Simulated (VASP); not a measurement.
# LiMg (Pm-3m) in VASP: density of states with PBEsol

Aim: the density of states of LiMg with PBEsol.

Program: VASP 6.6.1. These are calculated values, not measurements. Logs are shortened: lines on timing, memory, paths and dates and some standing lists are left out, and cuts for length are marked.

### 1 The cell of the first run

Symmetry: Pm-3m, No. 221, cubic system. The conventional cell has a = 3.415 Å, b = 3.415 Å, c = 3.415 Å, α = 90.00°, β = 90.00°, γ = 90.00°. Within 3.9 Å of Li (site symmetry m-3m) lie 8 Mg at 2.96 Å and 6 Li at 3.42 Å. Within 3.9 Å of Mg (site symmetry m-3m) lie 8 Li at 2.96 Å and 6 Mg at 3.42 Å.

### 2 Density of states, PBEsol

Input file POSCAR:

```
LiMg
1.0
    3.4153260000      0.0000000000      0.0000000000
    0.0000000000      3.4153260000      0.0000000000
    0.0000000000      0.0000000000      3.4153260000
Li Mg
1 1
Direct
    0.0000000000      0.0000000000      0.0000000000
    0.5000000000      0.5000000000      0.5000000000
```

Input file INCAR.step1:

```
SYSTEM = LiMg
  PREC = Accurate
  ENCUT = 520
  EDIFF = 1E-6
  ISMEAR = -1
  SIGMA = 0.1
  LREAL = .False.
  LASPH = .True.
  NELM = 60
  ALGO = Normal
  ISIF = 2
  LWAVE = .False.
  LCHARG = .True.
  GGA = PS
  NBANDS = 10
```

Input file KPOINTS.step1:

```
regular mesh
0
Gamma
  8 8 8
  0 0 0
```

Input file INCAR.step2:

```
SYSTEM = LiMg
  PREC = Accurate
  ENCUT = 520
  EDIFF = 1E-6
  ISMEAR = -5
  SIGMA = 0.1
  LREAL = .False.
  LASPH = .True.
  NELM = 60
  ALGO = Normal
  ISIF = 2
  LWAVE = .False.
  LCHARG = .False.
  GGA = PS
  LORBIT = 10
  NEDOS = 2001
  ICHARG = 11
```

Input file KPOINTS.step2:

```
regular mesh
0
Gamma
  12 12 12
  0 0 0
```

Potentials or basis: VASP PAW PBE potentials, release 64 (Li_sv, Mg).

Run with:

```console
cat potpaw_PBE.64/Li_sv/POTCAR potpaw_PBE.64/Mg/POTCAR > POTCAR
cp INCAR.step1 INCAR
cp KPOINTS.step1 KPOINTS
mpirun -np 1 vasp_std > vasp.out
cp INCAR.step2 INCAR
cp KPOINTS.step2 KPOINTS
mpirun -np 1 vasp_std > vasp.out
```

OUTCAR:

```text
SYSTEM = LiMg
   PREC = Accurate
   ENCUT = 520
   EDIFF = 1E-6
   ISMEAR = -5
   LREAL = .False.
   LASPH = .True.
   NELM = 60
   ISIF = 2
   GGA = PS
   LORBIT = 10
   ICHARG = 11

 ion  position               nearest neighbor table
   1  0.000  0.000  0.000-   2 2.96   2 2.96   2 2.96   2 2.96   2 2.96   2 2.96   2 2.96   2 2.96

   2  0.500  0.500  0.500-   1 2.96   1 2.96   1 2.96   1 2.96   1 2.96   1 2.96   1 2.96   1 2.96

  LATTYP: Found a simple cubic cell.
 ALAT       =     3.4153260000

  Lattice vectors:

 A1 = (   3.4153260000,   0.0000000000,   0.0000000000)
 A2 = (   0.0000000000,   3.4153260000,   0.0000000000)
 A3 = (   0.0000000000,   0.0000000000,   3.4153260000)

Analysis of symmetry for initial positions (statically):
=====================================================================
 Subroutine PRICEL returns:
 Original cell was already a primitive cell.

 Routine SETGRP: Setting up the symmetry group for a
 simple cubic supercell.

 Subroutine GETGRP returns: Found 48 space group operations
 (whereof 48 operations were pure point group operations)
 out of a pool of 48 trial point group operations.

The static configuration has the point symmetry O_h .

Analysis of symmetry for dynamics (positions and initial velocities):
=====================================================================
 Subroutine PRICEL returns:
 Original cell was already a primitive cell.

 Routine SETGRP: Setting up the symmetry group for a
 simple cubic supercell.

 Subroutine GETGRP returns: Found 48 space group operations
 (whereof 48 operations were pure point group operations)
 out of a pool of 48 trial point group operations.

The dynamic configuration has the point symmetry O_h .

 Subroutine INISYM returns: Found 48 space group operations
 (whereof 48 operations are pure point group operations),
 and found     1 'primitive' translations

----------------------------------------------------------------------------------------

                                     Primitive cell

  volume of cell :      39.8379

  direct lattice vectors                    reciprocal lattice vectors
     3.415326000  0.000000000  0.000000000     0.292797818  0.000000000  0.000000000
     0.000000000  3.415326000  0.000000000     0.000000000  0.292797818  0.000000000
     0.000000000  0.000000000  3.415326000     0.000000000  0.000000000  0.292797818

  length of vectors
     3.415326000  3.415326000  3.415326000     0.292797818  0.292797818  0.292797818

  position of ions in fractional coordinates (direct lattice)
     0.000000000  0.000000000  0.000000000
     0.500000000  0.500000000  0.500000000

  ion indices of the primitive-cell ions
   primitive index   ion index
                 1           1
                 2           2

----------------------------------------------------------------------------------------

 KPOINTS: regular mesh

Automatic generation of k-mesh.
 Grid dimensions read from file:
 generate k-points for:   12   12   12

 Generating k-lattice:

  Cartesian coordinates                     Fractional coordinates (reciprocal lattice)
     0.024399818  0.000000000  0.000000000     0.083333333  0.000000000  0.000000000
     0.000000000  0.024399818  0.000000000     0.000000000  0.083333333  0.000000000
     0.000000000  0.000000000  0.024399818     0.000000000  0.000000000  0.083333333

  Length of vectors
     0.024399818  0.024399818  0.024399818

  Shift w.r.t. Gamma in fractional coordinates (k-lattice)
     0.000000000  0.000000000  0.000000000

 TETIRR: Found    854 inequivalent tetrahedra from    10368

 Subroutine IBZKPT returns following result:
 ===========================================

 Found     84 irreducible k-points:

 Following reciprocal coordinates:
            Coordinates               Weight
  0.000000  0.000000  0.000000      1.000000
  0.083333  0.000000  0.000000      6.000000
  0.166667  0.000000  0.000000      6.000000
  0.250000  0.000000  0.000000      6.000000
  0.333333  0.000000  0.000000      6.000000
  0.416667  0.000000  0.000000      6.000000
[... 16 lines left out ...]
  0.333333  0.333333  0.000000     12.000000
  0.416667  0.333333  0.000000     24.000000
 [... further k-points ...]
   k-points           NKPTS =     84   k-points in BZ     NKDIM =     84   number of bands    NBANDS=      6
   number of dos      NEDOS =   2001   number of ions     NIONS =      2
   total plane-waves  NPLWV =  21952
   dimension x,y,z NGX =    28 NGY =   28 NGZ =   28
   dimension x,y,z NGXF=    56 NGYF=   56 NGZF=   56
   ions per type =               1   1
   NGX,Y,Z   is equivalent  to a cutoff of  13.63, 13.63, 13.63 a.u.
   NGXF,Y,Z  is equivalent  to a cutoff of  27.26, 27.26, 27.26 a.u.
 SYSTEM =  LiMg
   PREC   = accura    normal or accurate (medium, high low for compatibility)
   ISTART =      0    job   : 0-new  1-cont  2-samecut
   ICHARG =     11    charge: 1-file 2-atom 10-const
   ISPIN  =      1    spin polarized calculation?
   LNONCOLLINEAR =      F non collinear calculations
   LSORBIT =      F    spin-orbit coupling
   LASPH  =      T    aspherical Exc in radial PAW
   ENCUT  =  520.0 eV  38.22 Ry    6.18 a.u.   6.35  6.35  6.35*2*pi/ulx,y,z
   NELM   =     60;   NELMIN=  2; NELMDL=  0     # of ELM steps
   EDIFF  = 0.1E-05   stopping-criterion for ELM
   LREAL  =      F    real-space projection
   EDIFFG = 0.1E-04   stopping-criterion for IOM
   NSW    =      0    number of steps for IOM
   IBRION =     -1    ionic relax: 0-MD 1-quasi-New 2-CG
   NFREE  =      0    steps in history (QN), initial steepest desc. (CG)
   ISIF   =      2    stress and relaxation
   ISYM   =      2    0-nonsym 1-usesym 2-fastsym
   POTIM  = 0.5000    time-step for ionic-motion
   TEBEG  =    0.0;   TEEND  =   0.0 temperature during run
   PSTRESS=    0.0 pullay stress
   NELECT =       5.0000    total number of electrons
   NUPDOWN=      -1.0000    fix difference up-down
   EMIN   =  10.00;   EMAX   =-10.00  energy-range for DOS
   EFERMI =   0.00;   METHOD = LEGACY
   ISMEAR =    -5;   SIGMA  =   0.10  broadening in eV -4-tet -1-fermi 0-gaus
   EFERMI_NEDOS =   21; number of points for ismear=-14 and -15
   IALGO  =     38    algorithm
   IMIX   =      4    mixing-type and parameters
     AMIX     =   0.40;   BMIX     =  1.00
     AMIX_MAG =   1.60;   BMIX_MAG =  1.00
  volume/ion in A,a.u.               =      19.92       134.42
  Fermi-wavevector in a.u.,A,eV,Ry     =   0.819658  1.548929  9.140927  0.671839
  Thomas-Fermi vector in A             =   1.930502
   LORBIT       =     10    0 simple, 1 ext, 2 COOP (PROOUT), +10 PAW based schemes
   GGA     = PS    functional components
   LHFCALC =     F    Hartree Fock is set to
   AEXX    =    0.0000 exact exchange contribution
   IVDW    =     0    specifies the selected vdW correction
   LEPSILON=     F    determine dielectric tensor
   LRPA    =     F    only Hartree local field effects (RPA)
 non-spin polarized calculation
 Fermi weights with tetrahedron method with Bloechl corrections
  energy-cutoff  :      520.00
  volume of cell :       39.84
 maximum number of plane-waves:      1108
 NGX is ok and might be reduce to    28

 number of electron       4.9999996 magnetization

 Free energy of the ion-electron system (eV)
  ---------------------------------------------------
  ext. energy  EPLUGINS =         0.00000000
  ---------------------------------------------------
  free energy    TOTEN  =        -3.81212050 eV

  energy without entropy =       -3.81212050  energy(sigma->0) =       -3.81212050

 E-fermi :   1.8066     XC(G=0):  -8.1039

 val. band max:        2.0070598108   @ k =   0.5000   0.5000   0.2500
 cond. band min:       1.7827512597   @ k =   0.5000   0.4167   0.2500
 fundamental gap:     -0.2243085511
 Fermi energy:         1.8065888147

 k-point     1 :       0.0000    0.0000    0.0000
  band No.  band energies     occupation
      1     -43.6225      2.00000
      2      -3.7593      2.00000
      3       6.9385      0.00000
      4       6.9385      0.00000
      5       6.9385      0.00000
      6       7.7375      0.00000

 k-point     2 :       0.0833    0.0000    0.0000
  band No.  band energies     occupation
      1     -43.6224      2.00000
      2      -3.6810      2.00000
      3       5.6526      0.00000
      4       7.0185      0.00000
      5       7.0185      0.00000
      6       7.8231      0.00000

 k-point     3 :       0.1667    0.0000    0.0000
  band No.  band energies     occupation
      1     -43.6221      2.00000
      2      -3.4474      2.00000
      3       4.1319      0.00000
      4       7.2576      0.00000
      5       7.2576      0.00000
      6       8.0787      0.00000

 k-point     4 :       0.2500    0.0000    0.0000
  band No.  band energies     occupation
      1     -43.6216      2.00000
      2      -3.0629      2.00000
      3       2.7219     -0.10625
      4       7.6534      0.00000
      5       7.6534      0.00000
      6       8.4990      0.00000

 k-point     5 :       0.3333    0.0000    0.0000
  band No.  band energies     occupation
      1     -43.6212      2.00000
      2      -2.5395      2.00000
      3       1.4588      1.62371
      4       8.1980      0.00000
      5       8.1980      0.00000
      6       9.0681      0.00000
[... 136 lines left out ...]
 k-point    21 :       0.4167    0.2500    0.0000
  band No.  band energies     occupation
      1     -43.6198      2.00000
      2      -1.1788      2.00000
      3       0.9458      2.13178
      4       4.9912      0.00000
      5       6.9095      0.00000
      6       9.5978      0.00000

 k-point    22 :       0.5000    0.2500    0.0000
  band No.  band energies     occupation
      1     -43.6197      2.00000
      2      -0.7174      2.00000
      3       0.3581      2.00000
      4       5.5776      0.00000
      5       6.1454      0.00000
      6      10.0920      0.00000

 k-point    23 :       0.3333    0.3333    0.0000
  band No.  band energies     occupation
      1     -43.6197      2.00000
      2      -1.2771      2.00000
      3       1.9213      0.90030
      4       3.6527      0.00000
      5       6.7832      0.00000
      6       9.4838      0.00000

 k-point    24 :       0.4167    0.3333    0.0000
  band No.  band energies     occupation
      1     -43.6193      2.00000
      2      -0.6171      2.00000
      3       1.2892      2.07207
      4       3.7966      0.00000
      5       5.7039      0.00000
      6      10.1633      0.00000

 [... further k-points ...]
[... 5 lines left out ...]
  --------------------------------------------------------------------------------------
  -------------------------------------------------------------------------------------
  Total       -0.0395985     -0.0395985     -0.0395985     -0.0000000      0.0000000     -0.0000000
  in kB       -1.5925473     -1.5925473     -1.5925473     -0.0000000      0.0000000     -0.0000000
  external PRESSURE =      -1.5925473 kB  Pullay stress =       0.0000000 kB

 VOLUME and BASIS-vectors are now :
 -----------------------------------------------------------------------------
  energy-cutoff  :      520.00
  volume of cell :       39.84
      direct lattice vectors                 reciprocal lattice vectors
     3.415326000  0.000000000  0.000000000     0.292797818  0.000000000  0.000000000
     0.000000000  3.415326000  0.000000000     0.000000000  0.292797818  0.000000000
     0.000000000  0.000000000  3.415326000     0.000000000  0.000000000  0.292797818

 POSITION                                       TOTAL-FORCE (eV/Angst)
 -----------------------------------------------------------------------------------
      0.00000      0.00000      0.00000         0.000000      0.000000      0.000000
      1.70766      1.70766      1.70766         0.000000      0.000000      0.000000
 -----------------------------------------------------------------------------------
    total drift:                               -0.000000     -0.000000     -0.000000

  FREE ENERGIE OF THE ION-ELECTRON SYSTEM (eV)
  ---------------------------------------------------
  free  energy   TOTEN  =        -3.8121204963 eV

  energy  without entropy=       -3.8121204963  energy(sigma->0) =       -3.81212050

 total charge

# of ion       s       p       d       tot
------------------------------------------
    1        2.030   0.068   0.000   2.098
    2        0.216   0.122   0.006   0.344
--------------------------------------------------
tot          2.246   0.190   0.006   2.442
```

It used 17 s of CPU time on 1 thread of Intel Xeon 6975P-C (shared host).

Results:

* Valence electrons inside the program's atomic spheres: Li 2.10; Mg 0.34

Levels at points of the mesh, in eV from the Fermi level:
| k point | band 1 | band 2 | band 3 | band 4 | band 5 | band 6 |
| --- | --- | --- | --- | --- | --- | --- |
| (0.00, 0.00, 0.00) | -45.43 | -5.57 | 5.13 | 5.13 | 5.13 | 5.93 |
| (0.50, 0.00, 0.00) | -45.43 | -3.32 | -1.97 | 7.52 | 7.52 | 8.32 |
| (0.50, 0.50, 0.00) | -45.43 | -0.56 | -0.56 | 0.35 | 2.20 | 10.04 |
| (0.50, 0.50, 0.50) | -45.42 | 2.33 | 2.33 | 2.33 | 2.65 | 2.65 |

Caveat: the cutoff is under 1.25 times the usual one of these potentials, so pressure, stress and relaxed cells hold a basis-set (Pulay) error; the PAW data sets were made with another functional, which shifts forces and pressure a little; tetrahedron occupations give inexact forces and stress in metals.
